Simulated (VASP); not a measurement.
# PdAu3 (Pm-3m) in VASP: notebook

One crystal, PdAu3, is run at these levels: PBEsol; tasks: single point.

All numbers are computed with VASP 6.6.1; they aren't measurements. Logs are shortened: lines on timing, memory, paths and dates and some standing lists are left out, and cuts for length are marked.

## (1) The structure

It takes space group Pm-3m (No. 221, cubic). The conventional cell has a = 4.071 Å, b = 4.071 Å, c = 4.071 Å, α = 90.00°, β = 90.00°, γ = 90.00°. Pd (site symmetry m-3m) is surrounded by 12 Au at 2.88 Å. Au (site symmetry 4/mmm) has 4 Pd at 2.88 Å and 8 Au at 2.88 Å as nearest neighbours.

The cell comes from a database or a generator and needn't be the stable form of this composition.

## (2) Single point, PBEsol

Contents of INCAR:

```
SYSTEM = PdAu3
  PREC = Accurate
  ENCUT = 520
  EDIFF = 1E-7
  ISMEAR = 1
  SIGMA = 0.3
  LREAL = .False.
  LASPH = .True.
  NELM = 100
  ALGO = Normal
  ISIF = 2
  LWAVE = .False.
  LCHARG = .False.
  GGA = PS
  NBANDS = 30
```

Contents of KPOINTS:

```
regular mesh
0
Gamma
  5 5 5
  0 0 0
```

Contents of POSCAR:

```
PdAu3
1.0
    4.0710830000      0.0000000000      0.0000000000
    0.0000000000      4.0710830000      0.0000000000
    0.0000000000      0.0000000000      4.0710830000
Pd Au
1 3
Direct
    0.0000000000      0.0000000000      0.0000000000
    0.0000000000      0.5000000000      0.5000000000
    0.5000000000      0.0000000000      0.5000000000
    0.5000000000      0.5000000000      0.0000000000
```

Potentials or basis: VASP PAW PBE potentials, release 64 (Pd, Au).

The run is started by

```
$ cat potpaw_PBE.64/Pd/POTCAR potpaw_PBE.64/Au/POTCAR > POTCAR
$ mpirun -np 1 vasp_std > vasp.out
```

OUTCAR:

```text
SYSTEM = PdAu3
   PREC = Accurate
   ENCUT = 520
   EDIFF = 1E-7
   ISMEAR = 1
   LREAL = .False.
   LASPH = .True.
   NELM = 100
   ISIF = 2
   GGA = PS

 ion  position               nearest neighbor table
   1  0.000  0.000  0.000-   2 2.88   3 2.88   4 2.88   2 2.88   3 2.88   2 2.88   4 2.88   2 2.88
                             3 2.88   4 2.88   3 2.88   4 2.88
   2  0.000  0.500  0.500-   1 2.88   3 2.88   4 2.88   1 2.88   4 2.88   1 2.88   3 2.88   1 2.88
                             3 2.88   4 2.88   4 2.88   3 2.88
   3  0.500  0.000  0.500-   1 2.88   2 2.88   4 2.88   1 2.88   4 2.88   2 2.88   4 2.88   4 2.88
                             1 2.88   2 2.88   1 2.88   2 2.88
   4  0.500  0.500  0.000-   1 2.88   2 2.88   3 2.88   2 2.88   3 2.88   1 2.88   3 2.88   3 2.88
                             1 2.88   2 2.88   2 2.88   1 2.88

  LATTYP: Found a simple cubic cell.
 ALAT       =     4.0710830000

  Lattice vectors:

 A1 = (   4.0710830000,   0.0000000000,   0.0000000000)
 A2 = (   0.0000000000,   4.0710830000,   0.0000000000)
 A3 = (   0.0000000000,   0.0000000000,   4.0710830000)

Analysis of symmetry for initial positions (statically):
=====================================================================
 Subroutine PRICEL returns:
 Original cell was already a primitive cell.

 Routine SETGRP: Setting up the symmetry group for a
 simple cubic supercell.

 Subroutine GETGRP returns: Found 48 space group operations
 (whereof 48 operations were pure point group operations)
 out of a pool of 48 trial point group operations.

The static configuration has the point symmetry O_h .

Analysis of symmetry for dynamics (positions and initial velocities):
=====================================================================
 Subroutine PRICEL returns:
 Original cell was already a primitive cell.

 Routine SETGRP: Setting up the symmetry group for a
 simple cubic supercell.

 Subroutine GETGRP returns: Found 48 space group operations
 (whereof 48 operations were pure point group operations)
 out of a pool of 48 trial point group operations.

The dynamic configuration has the point symmetry O_h .

 Subroutine INISYM returns: Found 48 space group operations
 (whereof 48 operations are pure point group operations),
 and found     1 'primitive' translations

----------------------------------------------------------------------------------------

                                     Primitive cell

  volume of cell :      67.4730

  direct lattice vectors                    reciprocal lattice vectors
     4.071083000  0.000000000  0.000000000     0.245634884  0.000000000  0.000000000
     0.000000000  4.071083000  0.000000000     0.000000000  0.245634884  0.000000000
     0.000000000  0.000000000  4.071083000     0.000000000  0.000000000  0.245634884

  length of vectors
     4.071083000  4.071083000  4.071083000     0.245634884  0.245634884  0.245634884

  position of ions in fractional coordinates (direct lattice)
     0.000000000  0.000000000  0.000000000
     0.000000000  0.500000000  0.500000000
     0.500000000  0.000000000  0.500000000
     0.500000000  0.500000000  0.000000000

  ion indices of the primitive-cell ions
   primitive index   ion index
                 1           1
                 2           2
                 3           3
                 4           4

----------------------------------------------------------------------------------------

 KPOINTS: regular mesh

Automatic generation of k-mesh.
 Grid dimensions read from file:
 generate k-points for:    5    5    5

 Generating k-lattice:

  Cartesian coordinates                     Fractional coordinates (reciprocal lattice)
     0.049126977  0.000000000  0.000000000     0.200000000  0.000000000  0.000000000
     0.000000000  0.049126977  0.000000000     0.000000000  0.200000000  0.000000000
     0.000000000  0.000000000  0.049126977     0.000000000  0.000000000  0.200000000

  Length of vectors
     0.049126977  0.049126977  0.049126977

  Shift w.r.t. Gamma in fractional coordinates (k-lattice)
     0.000000000  0.000000000  0.000000000

 Subroutine IBZKPT returns following result:
 ===========================================

 Found     10 irreducible k-points:

 Following reciprocal coordinates:
            Coordinates               Weight
  0.000000  0.000000  0.000000      1.000000
  0.200000  0.000000  0.000000      6.000000
  0.400000  0.000000  0.000000      6.000000
  0.200000  0.200000  0.000000     12.000000
  0.400000  0.200000  0.000000     24.000000
  0.400000  0.400000  0.000000     12.000000
  0.200000  0.200000  0.200000      8.000000
  0.400000  0.200000  0.200000     24.000000
  0.400000  0.400000  0.200000     24.000000
  0.400000  0.400000  0.400000      8.000000
   k-points           NKPTS =     10   k-points in BZ     NKDIM =     10   number of bands    NBANDS=     30
   number of dos      NEDOS =    301   number of ions     NIONS =      4
   total plane-waves  NPLWV =  27000
   dimension x,y,z NGX =    30 NGY =   30 NGZ =   30
   dimension x,y,z NGXF=    60 NGYF=   60 NGZF=   60
   ions per type =               1   3
   NGX,Y,Z   is equivalent  to a cutoff of  12.25, 12.25, 12.25 a.u.
   NGXF,Y,Z  is equivalent  to a cutoff of  24.50, 24.50, 24.50 a.u.
 SYSTEM =  PdAu3
   PREC   = accura    normal or accurate (medium, high low for compatibility)
   ISTART =      0    job   : 0-new  1-cont  2-samecut
   ICHARG =      2    charge: 1-file 2-atom 10-const
   ISPIN  =      1    spin polarized calculation?
   LNONCOLLINEAR =      F non collinear calculations
   LSORBIT =      F    spin-orbit coupling
   LASPH  =      T    aspherical Exc in radial PAW
   ENCUT  =  520.0 eV  38.22 Ry    6.18 a.u.   7.57  7.57  7.57*2*pi/ulx,y,z
   NELM   =    100;   NELMIN=  2; NELMDL= -5     # of ELM steps
   EDIFF  = 0.1E-06   stopping-criterion for ELM
   LREAL  =      F    real-space projection
   EDIFFG = 0.1E-05   stopping-criterion for IOM
   NSW    =      0    number of steps for IOM
   IBRION =     -1    ionic relax: 0-MD 1-quasi-New 2-CG
   NFREE  =      0    steps in history (QN), initial steepest desc. (CG)
   ISIF   =      2    stress and relaxation
   ISYM   =      2    0-nonsym 1-usesym 2-fastsym
   POTIM  = 0.5000    time-step for ionic-motion
   TEBEG  =    0.0;   TEEND  =   0.0 temperature during run
   PSTRESS=    0.0 pullay stress
   NELECT =      43.0000    total number of electrons
   NUPDOWN=      -1.0000    fix difference up-down
   EMIN   =  10.00;   EMAX   =-10.00  energy-range for DOS
   EFERMI =   0.00;   METHOD = LEGACY
   ISMEAR =     1;   SIGMA  =   0.30  broadening in eV -4-tet -1-fermi 0-gaus
   EFERMI_NEDOS =   21; number of points for ismear=-14 and -15
   IALGO  =     38    algorithm
   IMIX   =      4    mixing-type and parameters
     AMIX     =   0.40;   BMIX     =  1.00
     AMIX_MAG =   1.60;   BMIX_MAG =  1.00
  volume/ion in A,a.u.               =      16.87       113.83
  Fermi-wavevector in a.u.,A,eV,Ry     =   1.408816  2.662277 27.004344  1.984763
  Thomas-Fermi vector in A             =   2.530935
   LORBIT       =      0    0 simple, 1 ext, 2 COOP (PROOUT), +10 PAW based schemes
   GGA     = PS    functional components
   LHFCALC =     F    Hartree Fock is set to
   AEXX    =    0.0000 exact exchange contribution
   IVDW    =     0    specifies the selected vdW correction
   LEPSILON=     F    determine dielectric tensor
   LRPA    =     F    only Hartree local field effects (RPA)
 non-spin polarized calculation
 Methfessel and Paxton  Order N= 1 SIGMA  =   0.30
  energy-cutoff  :      520.00
  volume of cell :       67.47
 maximum number of plane-waves:      1839
 NGX is ok and might be reduce to    30
   NGX = 15   NGY = 15   NGZ = 15

 number of electron      42.9999990 magnetization

 Free energy of the ion-electron system (eV)
  ---------------------------------------------------
  ext. energy  EPLUGINS =         0.00000000
  ---------------------------------------------------
  free energy    TOTEN  =       -18.05985742 eV

  energy without entropy =      -18.07161109  energy(sigma->0) =      -18.06377531

 E-fermi :   8.8734     XC(G=0): -12.8455

 val. band max:        8.4677235329   @ k =   0.2000   0.0000   0.0000
 cond. band min:       9.0131592676   @ k =   0.4000   0.4000   0.0000
 fundamental gap:      0.5454357347
 Fermi energy:         8.8734317459

 k-point     1 :       0.0000    0.0000    0.0000
  band No.  band energies     occupation
      1      -0.2796      2.00000
      2       2.1643      2.00000
      3       2.5646      2.00000
      4       2.5646      2.00000
      5       2.6543      2.00000
      6       2.6543      2.00000
[... 22 lines left out ...]
     29      19.4325      0.00000
     30      19.4325      0.00000

 k-point     2 :       0.2000    0.0000    0.0000
  band No.  band energies     occupation
      1       0.1686      2.00000
      2       2.4131      2.00000
      3       2.7127      2.00000
      4       2.8000      2.00000
      5       2.8895      2.00000
      6       2.9039      2.00000
[... 22 lines left out ...]
     29      18.8736      0.00000
     30      19.0138      0.00000

 k-point     3 :       0.4000    0.0000    0.0000
  band No.  band energies     occupation
      1       1.3091      2.00000
      2       2.7377      2.00000
      3       3.0352      2.00000
      4       3.1379      2.00000
      5       3.6261      2.00000
      6       3.6261      2.00000
[... 22 lines left out ...]
     29      18.6108      0.00000
     30      18.9201      0.00000

 k-point     4 :       0.2000    0.2000    0.0000
  band No.  band energies     occupation
      1       0.5874      2.00000
      2       2.6555      2.00000
      3       2.9360      2.00000
      4       2.9564      2.00000
      5       2.9746      2.00000
      6       3.0936      2.00000
[... 154 lines left out ...]
     29      20.3584      0.00000
     30      20.4837      0.00000

 k-point     9 :       0.4000    0.4000    0.2000
  band No.  band energies     occupation
      1       2.2302      2.00000
      2       2.7661      2.00000
      3       2.9650      2.00000
      4       3.0852      2.00000
      5       4.0863      2.00000
      6       4.1492      2.00000
[... 22 lines left out ...]
     29      21.1528      0.00000
     30      22.6449      0.00000

 k-point    10 :       0.4000    0.4000    0.4000
  band No.  band energies     occupation
      1       2.0740      2.00000
      2       2.3500      2.00000
      3       2.3500      2.00000
      4       2.6472      2.00000
      5       4.3032      2.00000
      6       4.3032      2.00000
[... 22 lines left out ...]
     29      23.5274      0.00000
     30      23.7165      0.00000

------------------------ aborting loop because EDIFF is reached ----------------------------------------

  FORCE on cell =-STRESS in cart. coord.  units (eV):
  Direction    XX          YY          ZZ          XY          YZ          ZX
  --------------------------------------------------------------------------------------
  -------------------------------------------------------------------------------------
  Total       -2.5169779     -2.5169779     -2.5169779      0.0000000     -0.0000000      0.0000000
  in kB      -59.7668154    -59.7668154    -59.7668154      0.0000000     -0.0000000      0.0000000
  external PRESSURE =     -59.7668154 kB  Pullay stress =       0.0000000 kB

 VOLUME and BASIS-vectors are now :
 -----------------------------------------------------------------------------
  energy-cutoff  :      520.00
  volume of cell :       67.47
      direct lattice vectors                 reciprocal lattice vectors
     4.071083000  0.000000000  0.000000000     0.245634884  0.000000000  0.000000000
     0.000000000  4.071083000  0.000000000     0.000000000  0.245634884  0.000000000
     0.000000000  0.000000000  4.071083000     0.000000000  0.000000000  0.245634884

 POSITION                                       TOTAL-FORCE (eV/Angst)
 -----------------------------------------------------------------------------------
      0.00000      0.00000      0.00000         0.000000      0.000000      0.000000
      0.00000      2.03554      2.03554         0.000000      0.000000      0.000000
      2.03554      0.00000      2.03554         0.000000      0.000000      0.000000
      2.03554      2.03554      0.00000         0.000000      0.000000      0.000000
 -----------------------------------------------------------------------------------
    total drift:                                0.000000      0.000000     -0.000000

  FREE ENERGIE OF THE ION-ELECTRON SYSTEM (eV)
  ---------------------------------------------------
  free  energy   TOTEN  =       -18.0598574155 eV

  energy  without entropy=      -18.0716110947  energy(sigma->0) =      -18.06377531
```

Run time: 15 s. Hardware: 1 thread of Intel Xeon 6975P-C (Granite Rapids), shared host; peak memory 0.17 GiB.

Results:

| Quantity | Value |
| --- | --- |
| Free energy | -18.0599 eV |
| Pressure | -6.0 GPa |
| Band gap on the k mesh | none (metal or under the smearing width) |

Caveat: the PAW data sets were made with another functional, which shifts forces and pressure a little. The run has no spin-orbit coupling, so splittings on Au are missing.

[end of part 1 of 3]
